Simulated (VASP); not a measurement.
# W: free-energy difference between two settings

W, Im-3m (no. 229), 6 atoms in the cell. PBE, thermodynamic integration between two settings; PAW potentials W (PBE set).

Temperature (K): 1500; Time per coupling point (ps): 0.3; Difference taken: PBE less LDA.

## Input

01/INCAR:
```
PREC = Normal
ENCUT = 250
EDIFF = 1e-05
LREAL = .FALSE.
ALGO = Fast
NELMIN = 4
NELM = 100
ISYM = 0
ISMEAR = 1
SIGMA = 0.2
LWAVE = .FALSE.
LCHARG = .FALSE.
IBRION = 0
ISIF = 2
TEBEG = 1500
POTIM = 3.0
RANDOM_SEED = 638315 0 0
MDALGO = 2
SMASS = 0
VCAIMAGES = 0.5
NCORE_IN_IMAGE1 = 2
NSW = 100
GGA = PE
```

02/INCAR:
```
PREC = Normal
ENCUT = 250
EDIFF = 1e-05
LREAL = .FALSE.
ALGO = Fast
NELMIN = 4
NELM = 100
ISYM = 0
ISMEAR = 1
SIGMA = 0.2
LWAVE = .FALSE.
LCHARG = .FALSE.
IBRION = 0
ISIF = 2
TEBEG = 1500
POTIM = 3.0
RANDOM_SEED = 638315 0 0
MDALGO = 2
SMASS = 0
VCAIMAGES = 0.5
NCORE_IN_IMAGE1 = 2
NSW = 100
GGA = CA
```

INCAR:
```
  PREC = Normal
  ENCUT = 250
  EDIFF = 1E-5
  LREAL = False
  ALGO = Fast
  NELMIN = 4
  NELM = 100
  ISYM = 0
  ISMEAR = 1
  SIGMA = 0.2
  LWAVE = False
  LCHARG = False
  IBRION = 0
  ISIF = 2
  TEBEG = 1500
  POTIM = 3.0
  RANDOM_SEED = 638315 0 0
  MDALGO = 2
  SMASS = 0
  VCAIMAGES = 0.5
  NCORE_IN_IMAGE1 = 2
  NSW = 100
```

01/KPOINTS:
```
k-points
0
Gamma
  4 4 2
```

02/KPOINTS:
```
k-points
0
Gamma
  4 4 2
```

KPOINTS:
```
k-points
0
Gamma
  4 4 2
```

01/POSCAR:
```
W
1.0
    3.1646900000      0.0000000000      0.0000000000
    0.0000000000      3.1646900000      0.0000000000
    0.0000000000      0.0000000000      9.4940700000
W
6
Direct
    0.0000000000      0.0000000000      0.0000000000
    0.0000000000      0.0000000000      0.3333333333
    0.0000000000      0.0000000000      0.6666666667
    0.5000000000      0.5000000000      0.1666666667
    0.5000000000      0.5000000000      0.5000000000
    0.5000000000      0.5000000000      0.8333333333
```

02/POSCAR:
```
W
1.0
    3.1646900000      0.0000000000      0.0000000000
    0.0000000000      3.1646900000      0.0000000000
    0.0000000000      0.0000000000      9.4940700000
W
6
Direct
    0.0000000000      0.0000000000      0.0000000000
    0.0000000000      0.0000000000      0.3333333333
    0.0000000000      0.0000000000      0.6666666667
    0.5000000000      0.5000000000      0.1666666667
    0.5000000000      0.5000000000      0.5000000000
    0.5000000000      0.5000000000      0.8333333333
```

Commands:
```
cat potpaw_PBE.64/W/POTCAR > POTCAR
mpirun -np 4 vasp_std > vasp.out
```

## Result

- Free-energy difference (meV/atom): 1235.1
- Standard error (meV/atom): 3.6
- Energy difference of the perfect cell (meV/atom): 1222.5
- Thermal part (meV/atom): 12.6

Integrand over the coupling parameter:

| Lambda | Weight | Integrand (meV/atom) | Standard error |
|---|---|---|---|
| 0.5000 | 1.0000 | 1235.06 | 3.60 |

VASP 6.6.1 took 146 s on 4 cores (AMD EPYC 7R43 (Zen 3)), a shared host.
